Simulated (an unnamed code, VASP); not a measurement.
# Ge (Germanium): VASP beside the unnamed code, part 2 of 2

Aim: how closely do two programs agree when they are given the same cell, functional and k mesh? The cell is taken from a series of runs on this material, whose earlier steps may have relaxed, scaled, displaced or heated it; both programs get it as it stands.

VASP 6.6.1 and the unnamed code.

So far. Step 2 (unnamed code: single point, r2SCAN, spin-orbit coupling, pair …): The run ends at a pressure of -1.28 GPa.

## Step 5: VASP: single point, r2SCAN, spin-orbit coupling, pair 2

Level of this step: r2SCAN, spin-orbit coupling; plane waves and PAW (Ge_d) (VASP).

A single point takes one fixed geometry, so differences don't come from the geometry; what else differs is listed under the comparison. The cell compared in this pair holds 46.81 Å³, against 46.50 Å³ for the pair before.

INCAR

```
SYSTEM = Ge
PREC = Accurate
ENCUT = 550
EDIFF = 1E-06
NELM = 200
ISMEAR = 0
SIGMA = 0.02
LREAL = .FALSE.
ALGO = Normal
METAGGA = R2SCAN
LASPH = .TRUE.
LNONCOLLINEAR = .TRUE.
MAGMOM = 0 0 0 0 0 0
NBANDS = 40
GGA_COMPAT = .FALSE.
LSORBIT = .TRUE.
LORBIT = 11
LWAVE = .FALSE.
LCHARG = .FALSE.
ISIF = 2
EFERMI = MIDGAP
LMIXTAU = .TRUE.
KPAR = 2
```

POSCAR

```
Ge
1.0
    0.0000000000      2.8923686710      2.7974794230
    2.8923686710      0.0000000000      2.7974794230
    2.8923686710      2.8923686710      0.0000000000
Ge
2
Direct
    0.5000000000      0.5000000000      0.5000000000
    0.7500000000      0.7500000000      0.7500000000
```

KPOINTS

```
Automatic mesh
0
Gamma
8 8 8
0 0 0
```

Potentials, in the order of the species: Ge_d (PBE family, release 64).

Command:

```bash
> mpirun -np 2 vasp_ncl
```

Numbers of over 12 decimals in the logs are rounded to 6 here.

Output:

```text
[banner, memory and clock lines left out]
running    2 mpi-ranks, on    1 nodes
[...]
[... a notice as in an earlier step ...]

 LDA part: xc-table for (None), standard interpolation
 POSCAR, INCAR and KPOINTS ok, starting setup
[...]
entering main loop
       N       E                     dE             d eps       ncg     rms          rms(c)
DAV:   1     0.259800114032E+03    0.25980E+03   -0.14313E+04  5904   0.407E+03
DAV:   2     0.217618415031E+02   -0.23804E+03   -0.22750E+03  4720   0.925E+02
DAV:   3    -0.272680346801E+02   -0.49030E+02   -0.48381E+02  5360   0.212E+02
DAV:   4    -0.303705924943E+02   -0.31026E+01   -0.30978E+01  5416   0.617E+01
[...]
DAV:  15    -0.277403749025E+02   -0.16633E-05   -0.57378E-05  6048   0.126E-01    0.380E-02
DAV:  16    -0.277403903614E+02   -0.15459E-04   -0.28716E-05  5584   0.751E-02    0.333E-03
DAV:  17    -0.277403909735E+02   -0.61207E-06   -0.18251E-06  4264   0.148E-02
   1 F= -.27740391E+02 E0= -.27740391E+02  d E =-.284934E-09  mag=    -0.0000    -0.0000     0.0000
```

Hardware: 2 MPI ranks of AMD EPYC 9R45 (Zen 5), shared host.

Parts of OUTCAR (step 5):

```text
  Total       -0.6185496     -0.6185496      0.1080651      0.0000000      0.0000000      0.0000000
  in kB      -21.1729264    -21.1729264      3.6990644      0.0000000      0.0000000      0.0000000
  external PRESSURE =     -12.8822628 kB  Pullay stress =       0.0000000 kB

 POSITION                                       TOTAL-FORCE (eV/Angst)
 -----------------------------------------------------------------------------------
      2.89237      2.89237      2.79748        -0.000000     -0.000000     -0.000000
      4.33855      4.33855      4.19622         0.000000      0.000000      0.000000
 -----------------------------------------------------------------------------------
    total drift:                               -0.000000     -0.000000     -0.000000

  FREE ENERGIE OF THE ION-ELECTRON SYSTEM (eV)
  ---------------------------------------------------
  free  energy   TOTEN  =       -27.7403909735 eV

  energy  without entropy=      -27.7403909732  energy(sigma->0) =      -27.74039097

 magnetization (x)
# of ion       s       p       d       tot
------------------------------------------
    1        0.000   0.000   0.000   0.000
    2        0.000   0.000   0.000   0.000
--------------------------------------------------
tot          0.000   0.000   0.000   0.000

 magnetization (y)
# of ion       s       p       d       tot
------------------------------------------
    1       -0.000   0.000   0.000  -0.000
    2       -0.000   0.000   0.000  -0.000
--------------------------------------------------
tot         -0.000   0.000   0.000  -0.000

 magnetization (z)
# of ion       s       p       d       tot
------------------------------------------
    1       -0.000  -0.000   0.000  -0.000
    2       -0.000   0.000   0.000   0.000
--------------------------------------------------
tot         -0.000   0.000   0.000  -0.000

[... 1 part as in an earlier step ...]

[... 2 further parts left out ...]
[key lines of the parts left out:]
E-fermi :   4.6297
```

The run ends at a pressure of -1.29 GPa.

## Step 6: unnamed code: single point, r2SCAN, spin-orbit coupling, pair 2

The same cell, functional, mesh and smearing now go to the unnamed code, which takes its cutoff from its data sets.

The cell is taken from a series of runs on this material, whose earlier steps may have relaxed, scaled, displaced or heated it; both programs get it as it stands.

input.yaml

```yaml
crystal:
  lattice:
    - [0.0, 2.892368671, 2.797479423]
    - [2.892368671, 0.0, 2.797479423]
    - [2.892368671, 2.892368671, 0.0]
  atoms:
    - { symbol: Ge, position: [0.5, 0.5, 0.5] }
    - { symbol: Ge, position: [0.75, 0.75, 0.75] }
kpoints:
  mp_grid: { grid: [8, 8, 8] }
hamiltonian:
  xc: r2scan
  pseudopotentials: { kind: paw_fr, paw: { folder: soft_1 } }
scf:
  occupations: { method: gaussian, width: 0.02 }
output:
  forces: true
  stress: true
  eigenvalues: true
magnetization:
  noncollinear: true
  spin_orbit: true
```

Command:

```bash
> dft run input.yaml --threads 4 --pin off --max-ram 9216MiB --backend cpu --events-out ev --progress --plain --runs-dir out
```

Output:

```text
[...]
Crystal: 2 atoms, lattice volume = 46.806 Å³
Basis set: ecut = 500 eV, 1219 PW (Γ), exchange–correlation on 120×120×120 points (64 copies of the dense FFT grid, shifted against one another)
Bands: 36, of which v1, the nominal top of the filled ones, is band 28 counted from 1 (27 counted from 0)
[...]
k-point 0: bands = [... 24 lower, 7.9203, 7.9203, 8.0273, 8.0273, 8.1288, 8.1288, 10.4529, 10.4529, ... 4 higher]
  k-point 1: bands = [... 24 lower, 7.4438, 7.4438, 7.7091, 7.7091, 9.0743, 9.0743, 10.9779, 10.9779, ... 4 higher]
  k-point 2: bands = [... 24 lower, 6.8709, 6.8709, 7.1684, 7.1684, 8.7368, 8.7368, 11.6708, 11.6708, ... 4 higher]
  k-point 58: bands = [... 24 lower, 4.6553, 4.6553, 4.6553, 4.6553, 8.7552, 8.7552, 8.7552, 8.7552, ... 4 higher]
[key lines of the parts left out:]
SCF converged after 6 iterations
Magnetization: |M| = 0.0000 μB,  M = (+0.0000, +0.0000, +0.0000) μB
Free energy (F): -8600.341838 eV
Fermi energy:    8.078057 eV
P = ⅓ Tr σ = -1.6431 GPa (-16.431 kbar)
```

Wall time 26 s (4 threads of Intel Xeon at 2.50GHz (Skylake/Cascade Lake), shared host); peak memory 0.71 GiB.

The run ends at a pressure of -1.64 GPa.

## Step 7: Differences

The two programs side by side:

| quantity | unnamed code | VASP | difference |
| --- | --- | --- | --- |
| pressure (GPa) | -1.64 | -1.29 | -0.35 |
| gap on the k mesh (eV) | 0.101 | 0.138 | -0.037 |

A gap on the mesh is an upper bound, since the band edges may lie between its points.

## Step 8: Summary of results

```yaml
difference_in_pressure_single_point_r2scan_spin_orbit_coupling_pair_1: -0.21 GPa
difference_in_gap_on_the_k_mesh_single_point_r2scan_spin_orbit_coupling_pair_2: -0.037 eV
```

**Reading.** The difference in gap on the k mesh is -0.037 eV (single point, r2SCAN, spin-orbit coupling, pair 2), within the 0.08 eV picked in this series as the mark of a large difference. Such differences can come from data sets, numerical settings and the points named under the comparisons, not from the functional's error against experiment.

[Lines on the potential files, build, host, timing and source positions are cut from VASP's logs without a mark.]

[Logs are printed without paths, hosts, clocks, repeated set-up lines and the standing remarks that a program may print on its own settings, such as how far it seeks lower states.]

[Hosts, paths, dates, database ids (printed as entryN), source tags and the programs' standing remarks are cut or masked in the printed files.]

[VASP runs that did not converge can be left out without a line of their own.]
